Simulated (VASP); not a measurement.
# HfOs3 (Pm-3m) in VASP: notebook

The runs below take HfOs3 through single point, relaxation of volume and atoms at fixed shape, with r2SCAN.

All numbers are computed with VASP 6.6.1; they aren't measurements. Logs are shortened: lines on timing, memory, paths and dates and some standing lists are left out, and cuts for length are marked.

## (1) The cell of the first run

The structure is cubic, space group Pm-3m (No. 221). Conventional cell: a = 3.953 Å, b = 3.953 Å, c = 3.953 Å, α = 90.00°, β = 90.00°, γ = 90.00°. Within 3.7 Å of Hf (site symmetry m-3m) lie 12 Os at 2.80 Å. Os (site symmetry 4/mmm) has 4 Hf at 2.80 Å and 8 Os at 2.80 Å within 3.7 Å.

## (2) Single point, r2SCAN

Contents of POSCAR:

```
HfOs3
1.0
    3.9528765300      0.0000000000      0.0000000000
    0.0000000000      3.9528765300      0.0000000000
    0.0000000000      0.0000000000      3.9528765300
Hf Os
1 3
Direct
    0.0000000000      0.0000000000      0.0000000000
    0.5000000000      0.5000000000      0.0000000000
    0.5000000000      0.0000000000      0.5000000000
    0.0000000000      0.5000000000      0.5000000000
```

Contents of INCAR.step1:

```
SYSTEM = HfOs3
PREC = Accurate
ENCUT = 520
ISMEAR = -1
SIGMA = 0.05
LREAL = .False.
LASPH = .True.
NELM = 100
NBANDS = 25
GGA = PE
ALGO = Normal
EDIFF = 1E-4
LWAVE = .True.
LCHARG = .False.
```

Contents of INCAR.step2:

```
SYSTEM = HfOs3
PREC = Accurate
ENCUT = 520
EDIFF = 1E-6
ISMEAR = -1
SIGMA = 0.05
LREAL = .False.
LASPH = .True.
NELM = 100
ALGO = Normal
ISIF = 2
LWAVE = .False.
LCHARG = .False.
METAGGA = R2SCAN
LMIXTAU = .True.
NBANDS = 25
ISTART = 1
```

Contents of KPOINTS:

```
regular mesh
0
Gamma
  6 6 6
  0 0 0
```

Potentials or basis: VASP PAW PBE potentials, release 64 (Hf_pv, Os).

Run with:

```sh
$ cat potpaw_PBE.64/Hf_pv/POTCAR potpaw_PBE.64/Os/POTCAR > POTCAR
$ cp INCAR.step1 INCAR
$ mpirun -np 1 vasp_std > vasp.out
$ cp INCAR.step2 INCAR
$ mpirun -np 1 vasp_std > vasp.out
```

OUTCAR:

```text
SYSTEM = HfOs3
   PREC = Accurate
   ENCUT = 520
   EDIFF = 1E-6
   ISMEAR = -1
   LREAL = .False.
   LASPH = .True.
   NELM = 100
   ISIF = 2
   METAGGA = R2SCAN
   ISTART = 1

 ion  position               nearest neighbor table
   1  0.000  0.000  0.000-   2 2.80   3 2.80   4 2.80   3 2.80   4 2.80   2 2.80   4 2.80   4 2.80
                             2 2.80   3 2.80   3 2.80   2 2.80
   2  0.500  0.500  0.000-   1 2.80   3 2.80   4 2.80   3 2.80   4 2.80   1 2.80   3 2.80   3 2.80
                             1 2.80   4 2.80   4 2.80   1 2.80
   3  0.500  0.000  0.500-   1 2.80   2 2.80   4 2.80   1 2.80   2 2.80   2 2.80   4 2.80   2 2.80
                             1 2.80   4 2.80   1 2.80   4 2.80
   4  0.000  0.500  0.500-   1 2.80   2 2.80   3 2.80   1 2.80   2 2.80   1 2.80   3 2.80   1 2.80
                             2 2.80   3 2.80   2 2.80   3 2.80

  LATTYP: Found a simple cubic cell.
 ALAT       =     3.9528765300

  Lattice vectors:

 A1 = (   3.9528765300,   0.0000000000,   0.0000000000)
 A2 = (   0.0000000000,   3.9528765300,   0.0000000000)
 A3 = (   0.0000000000,   0.0000000000,   3.9528765300)

Analysis of symmetry for initial positions (statically):
=====================================================================
 Subroutine PRICEL returns:
 Original cell was already a primitive cell.

 Routine SETGRP: Setting up the symmetry group for a
 simple cubic supercell.

 Subroutine GETGRP returns: Found 48 space group operations
 (whereof 48 operations were pure point group operations)
 out of a pool of 48 trial point group operations.

The static configuration has the point symmetry O_h .

Analysis of symmetry for dynamics (positions and initial velocities):
=====================================================================
 Subroutine PRICEL returns:
 Original cell was already a primitive cell.

 Routine SETGRP: Setting up the symmetry group for a
 simple cubic supercell.

 Subroutine GETGRP returns: Found 48 space group operations
 (whereof 48 operations were pure point group operations)
 out of a pool of 48 trial point group operations.

The dynamic configuration has the point symmetry O_h .

 Subroutine INISYM returns: Found 48 space group operations
 (whereof 48 operations are pure point group operations),
 and found     1 'primitive' translations

----------------------------------------------------------------------------------------

                                     Primitive cell

  volume of cell :      61.7646

  direct lattice vectors                    reciprocal lattice vectors
     3.952876530  0.000000000  0.000000000     0.252980328  0.000000000  0.000000000
     0.000000000  3.952876530  0.000000000     0.000000000  0.252980328  0.000000000
     0.000000000  0.000000000  3.952876530     0.000000000  0.000000000  0.252980328

  length of vectors
     3.952876530  3.952876530  3.952876530     0.252980328  0.252980328  0.252980328

  position of ions in fractional coordinates (direct lattice)
     0.000000000  0.000000000  0.000000000
     0.500000000  0.500000000  0.000000000
     0.500000000  0.000000000  0.500000000
     0.000000000  0.500000000  0.500000000

  ion indices of the primitive-cell ions
   primitive index   ion index
                 1           1
                 2           2
                 3           3
                 4           4

----------------------------------------------------------------------------------------

 KPOINTS: regular mesh

Automatic generation of k-mesh.
 Grid dimensions read from file:
 generate k-points for:    6    6    6

 Generating k-lattice:

  Cartesian coordinates                     Fractional coordinates (reciprocal lattice)
     0.042163388  0.000000000  0.000000000     0.166666667  0.000000000  0.000000000
     0.000000000  0.042163388  0.000000000     0.000000000  0.166666667  0.000000000
     0.000000000  0.000000000  0.042163388     0.000000000  0.000000000  0.166666667

  Length of vectors
     0.042163388  0.042163388  0.042163388

  Shift w.r.t. Gamma in fractional coordinates (k-lattice)
     0.000000000  0.000000000  0.000000000

 Subroutine IBZKPT returns following result:
 ===========================================

 Found     20 irreducible k-points:

 Following reciprocal coordinates:
            Coordinates               Weight
  0.000000  0.000000  0.000000      1.000000
  0.166667  0.000000  0.000000      6.000000
  0.333333  0.000000  0.000000      6.000000
  0.500000  0.000000  0.000000      3.000000
  0.166667  0.166667  0.000000     12.000000
  0.333333  0.166667  0.000000     24.000000
[... 12 lines left out ...]
  0.500000  0.500000  0.333333      6.000000
  0.500000  0.500000  0.500000      1.000000
   k-points           NKPTS =     20   k-points in BZ     NKDIM =     20   number of bands    NBANDS=     25
   number of dos      NEDOS =    301   number of ions     NIONS =      4
   total plane-waves  NPLWV =  27000
   dimension x,y,z NGX =    30 NGY =   30 NGZ =   30
   dimension x,y,z NGXF=    60 NGYF=   60 NGZF=   60
   ions per type =               1   3
   NGX,Y,Z   is equivalent  to a cutoff of  12.62, 12.62, 12.62 a.u.
   NGXF,Y,Z  is equivalent  to a cutoff of  25.23, 25.23, 25.23 a.u.
 SYSTEM =  HfOs3
   PREC   = accura    normal or accurate (medium, high low for compatibility)
   ISTART =      1    job   : 0-new  1-cont  2-samecut
   ICHARG =      0    charge: 1-file 2-atom 10-const
   ISPIN  =      1    spin polarized calculation?
   LNONCOLLINEAR =      F non collinear calculations
   LSORBIT =      F    spin-orbit coupling
   LASPH  =      T    aspherical Exc in radial PAW
   ENCUT  =  520.0 eV  38.22 Ry    6.18 a.u.   7.35  7.35  7.35*2*pi/ulx,y,z
   NELM   =    100;   NELMIN=  2; NELMDL=  0     # of ELM steps
   EDIFF  = 0.1E-05   stopping-criterion for ELM
   LREAL  =      F    real-space projection
   EDIFFG = 0.1E-04   stopping-criterion for IOM
   NSW    =      0    number of steps for IOM
   IBRION =     -1    ionic relax: 0-MD 1-quasi-New 2-CG
   NFREE  =      0    steps in history (QN), initial steepest desc. (CG)
   ISIF   =      2    stress and relaxation
   ISYM   =      2    0-nonsym 1-usesym 2-fastsym
   POTIM  = 0.5000    time-step for ionic-motion
   TEBEG  =    0.0;   TEEND  =   0.0 temperature during run
   PSTRESS=    0.0 pullay stress
   NELECT =      34.0000    total number of electrons
   NUPDOWN=      -1.0000    fix difference up-down
   EMIN   =  10.00;   EMAX   =-10.00  energy-range for DOS
   EFERMI =   0.00;   METHOD = LEGACY
   ISMEAR =    -1;   SIGMA  =   0.05  broadening in eV -4-tet -1-fermi 0-gaus
   EFERMI_NEDOS =   21; number of points for ismear=-14 and -15
   IALGO  =     38    algorithm
   IMIX   =      4    mixing-type and parameters
     AMIX     =   0.40;   BMIX     =  1.00
     AMIX_MAG =   1.60;   BMIX_MAG =  1.00
  volume/ion in A,a.u.               =      15.44       104.20
  Fermi-wavevector in a.u.,A,eV,Ry     =   1.341697  2.535440 24.492551  1.800152
  Thomas-Fermi vector in A             =   2.469910
   LORBIT       =      0    0 simple, 1 ext, 2 COOP (PROOUT), +10 PAW based schemes
   METAGGA = R2SCAN    functional components
   LHFCALC =     F    Hartree Fock is set to
   AEXX    =    0.0000 exact exchange contribution
   IVDW    =     0    specifies the selected vdW correction
   LEPSILON=     F    determine dielectric tensor
   LRPA    =     F    only Hartree local field effects (RPA)
 non-spin polarized calculation
  energy-cutoff  :      520.00
  volume of cell :       61.76
 maximum number of plane-waves:      1743
 NGX is ok and might be reduce to    30
   NGX = 15   NGY = 15   NGZ = 15

 number of electron      34.0000000 magnetization

 Free energy of the ion-electron system (eV)
  ---------------------------------------------------
  ext. energy  EPLUGINS =         0.00000000
  ---------------------------------------------------
  free energy    TOTEN  =      -204.70751344 eV

  energy without entropy =     -204.67153456  energy(sigma->0) =     -204.68952400

 E-fermi :   7.3470     XC(G=0): -14.5640

 val. band max:        7.3382807770   @ k =   0.3333   0.1667   0.0000
 cond. band min:       7.3642401831   @ k =   0.5000   0.3333   0.3333
 fundamental gap:      0.0259594061
 Fermi energy:         7.3469911108

 k-point     1 :       0.0000    0.0000    0.0000
  band No.  band energies     occupation
      1     -23.4176      2.00000
      2     -23.4176      2.00000
      3     -23.4176      2.00000
      4      -2.3876      2.00000
      5       0.9867      2.00000
      6       1.1383      2.00000
[... 17 lines left out ...]
     24      13.1939      0.00000
     25      14.9223      0.00000

 k-point     2 :       0.1667    0.0000    0.0000
  band No.  band energies     occupation
      1     -23.4410      2.00000
      2     -23.4219      2.00000
      3     -23.4219      2.00000
      4      -1.9565      2.00000
      5       1.2229      2.00000
      6       1.3908      2.00000
[... 17 lines left out ...]
     24      12.8854      0.00000
     25      14.8594      0.00000

 k-point     3 :       0.3333    0.0000    0.0000
  band No.  band energies     occupation
      1     -23.4873      2.00000
      2     -23.4304      2.00000
      3     -23.4304      2.00000
      4      -0.7767      2.00000
      5       1.4851      2.00000
      6       2.1070      2.00000
[... 440 lines left out ...]
 k-point    19 :       0.5000    0.5000    0.3333
  band No.  band energies     occupation
      1     -23.4610      2.00000
      2     -23.4610      2.00000
      3     -23.4529      2.00000
      4       1.0705      2.00000
      5       1.0730      2.00000
      6       1.0730      2.00000
[... 17 lines left out ...]
     24      12.1848      0.00000
     25      13.2236      0.00000

 k-point    20 :       0.5000    0.5000    0.5000
  band No.  band energies     occupation
      1     -23.4538      2.00000
      2     -23.4538      2.00000
      3     -23.4538      2.00000
      4       0.7943      2.00000
      5       0.7943      2.00000
      6       0.7943      2.00000
[... 17 lines left out ...]
     24      12.4530      0.00000
     25      12.4530      0.00000

------------------------ aborting loop because EDIFF is reached ----------------------------------------

  FORCE on cell =-STRESS in cart. coord.  units (eV):
  Direction    XX          YY          ZZ          XY          YZ          ZX
  --------------------------------------------------------------------------------------
  -------------------------------------------------------------------------------------
  Total       -0.1203106     -0.1203106     -0.1203106      0.0000000      0.0000000     -0.0000000
  in kB       -3.1208628     -3.1208628     -3.1208628      0.0000000      0.0000000     -0.0000000
  external PRESSURE =      -3.1208628 kB  Pullay stress =       0.0000000 kB

 VOLUME and BASIS-vectors are now :
 -----------------------------------------------------------------------------
  energy-cutoff  :      520.00
  volume of cell :       61.76
      direct lattice vectors                 reciprocal lattice vectors
     3.952876530  0.000000000  0.000000000     0.252980328  0.000000000  0.000000000
     0.000000000  3.952876530  0.000000000     0.000000000  0.252980328  0.000000000
     0.000000000  0.000000000  3.952876530     0.000000000  0.000000000  0.252980328

 POSITION                                       TOTAL-FORCE (eV/Angst)
 -----------------------------------------------------------------------------------
      0.00000      0.00000      0.00000         0.000000      0.000000      0.000000
      1.97644      1.97644      0.00000         0.000000      0.000000      0.000000
      1.97644      0.00000      1.97644         0.000000      0.000000      0.000000
      0.00000      1.97644      1.97644         0.000000      0.000000      0.000000
 -----------------------------------------------------------------------------------
    total drift:                                0.000000      0.000000     -0.000000

  FREE ENERGIE OF THE ION-ELECTRON SYSTEM (eV)
  ---------------------------------------------------
  free  energy   TOTEN  =      -204.7075134432 eV

  energy  without entropy=     -204.6715345582  energy(sigma->0) =     -204.68952400
```

It took 4.2 min on 1 thread of AMD EPYC 7R13, shared host; peak memory 0.16 GiB.

What came out:

```yaml
Free_energy: -204.7075 eV
Pressure: -0.3 GPa
Band_gap_on_the_k_mesh: zero (band 17 reaches 10.55 eV, above the bottom of band 18 at 6.36 eV)
```

Caveat: the PAW data sets were made with another functional, which shifts forces and pressure a little; spin-orbit coupling is left out, which moves the levels of the heavy elements.

## (3) Relaxation of volume and atoms at fixed shape, r2SCAN

This run uses another cell than the first one, of 15.68 Å³/atom, 1.016 times its volume.

Contents of POSCAR:

```
HfOs3
1.0
    3.9735610000      0.0000000000      0.0000000000
    0.0000000000      3.9735610000      0.0000000000
    0.0000000000      0.0000000000      3.9735610000
Hf Os
1 3
Direct
    0.0000000000      0.0000000000      0.0000000000
    0.5000000000      0.5000000000      0.0000000000
    0.5000000000      0.0000000000      0.5000000000
    0.0000000000      0.5000000000      0.5000000000
```

Contents of INCAR.step1:

```
ALGO = Normal
EDIFF = 1E-4
ENCUT = 600
GGA = PE
ISMEAR = -1
LASPH = True
LCHARG = False
LREAL = False
LWAVE = True
NELM = 60
PREC = Accurate
SIGMA = 0.05
```

Contents of INCAR.step2:

```
ALGO = Normal
EDIFF = 1E-7
EDIFFG = -0.03
ENCUT = 600
IBRION = 2
ISIF = 8
ISMEAR = -1
ISTART = 1
LASPH = True
LCHARG = False
LMIXTAU = True
LREAL = False
LWAVE = False
METAGGA = R2SCAN
NELM = 60
NSW = 60
PREC = Accurate
SIGMA = 0.05
```

Contents of KPOINTS:

```
k-points
0
Gamma
  6 6 6
```

Potentials or basis: VASP PAW PBE potentials, release 64 (Hf_pv, Os).

Run with:

```sh
$ cat potpaw_PBE.64/Hf_pv/POTCAR potpaw_PBE.64/Os/POTCAR > POTCAR
$ cp INCAR.step1 INCAR
$ mpirun -np 1 vasp_std > vasp.out
$ cp INCAR.step2 INCAR
$ mpirun -np 1 vasp_std > vasp.out
```

Wall time 10 min (1 thread of AMD EPYC 7R13, shared host); peak memory 0.19 GiB.

The run converged. Its results:

```
Free energy                            : -204.7076 eV
Relaxed volume                         : 15.43 Å³/atom
Relaxed cell                           : a = 3.952 Å, b = 3.952 Å, c = 3.952 Å, α = 90.00°, β = 90.00°, γ = 90.00°
Space group after relaxing (to 0.05 Å) : Pm-3m (No. 221)
Energy gained by relaxing              : 4.0 meV/atom
Ionic steps                            : 3
Pressure after relaxing                : -0.1 GPa
Band gap on the k mesh                 : zero (band 17 reaches 10.56 eV, above the bottom of band 18 at 6.37 eV)
```

Step by step:
| step | energy change (eV) | largest force (eV/Å) | pressure (GPa) | volume (Å³) |
| --- | --- | --- | --- | --- |
| 1 | 0.0000 | 0.0000 | -4.97 | 62.74 |
| 2 | 0.1723 | 0.0000 | 19.36 | 58.43 |
| 3 | -0.0162 | 0.0000 | -0.10 | 61.73 |

Final structure:
```xyz
4
Lattice="3.9522 0.0000 0.0000 0.0000 3.9522 0.0000 0.0000 0.0000 3.9522" Properties=species:S:1:pos:R:3 pbc="T T T"
Hf    0.0000    0.0000    0.0000
Os    1.9761    1.9761    0.0000
Os    1.9761    0.0000    1.9761
Os    0.0000    1.9761    1.9761
```

Levels at points of the mesh, in eV from the Fermi level:
```csv
k point,band 14,band 15,band 16,band 17,band 18,band 19,band 20,band 21
"(0.00, 0.00, 0.00)",1.01,1.01,2.70,3.21,3.21,3.21,3.28,3.28
"(0.50, 0.00, 0.00)",-1.52,-1.09,-0.36,-0.24,-0.24,1.44,2.59,2.59
"(0.50, 0.50, 0.00)",-2.62,-1.31,-0.87,-0.87,-0.86,0.17,0.31,3.56
"(0.50, 0.50, 0.50)",-0.98,-0.98,-0.05,0.95,0.95,0.95,2.70,2.70
```

Caveat: the PAW data sets were made with another functional, which shifts forces and pressure a little; spin-orbit coupling is left out, which moves the levels of the heavy elements.
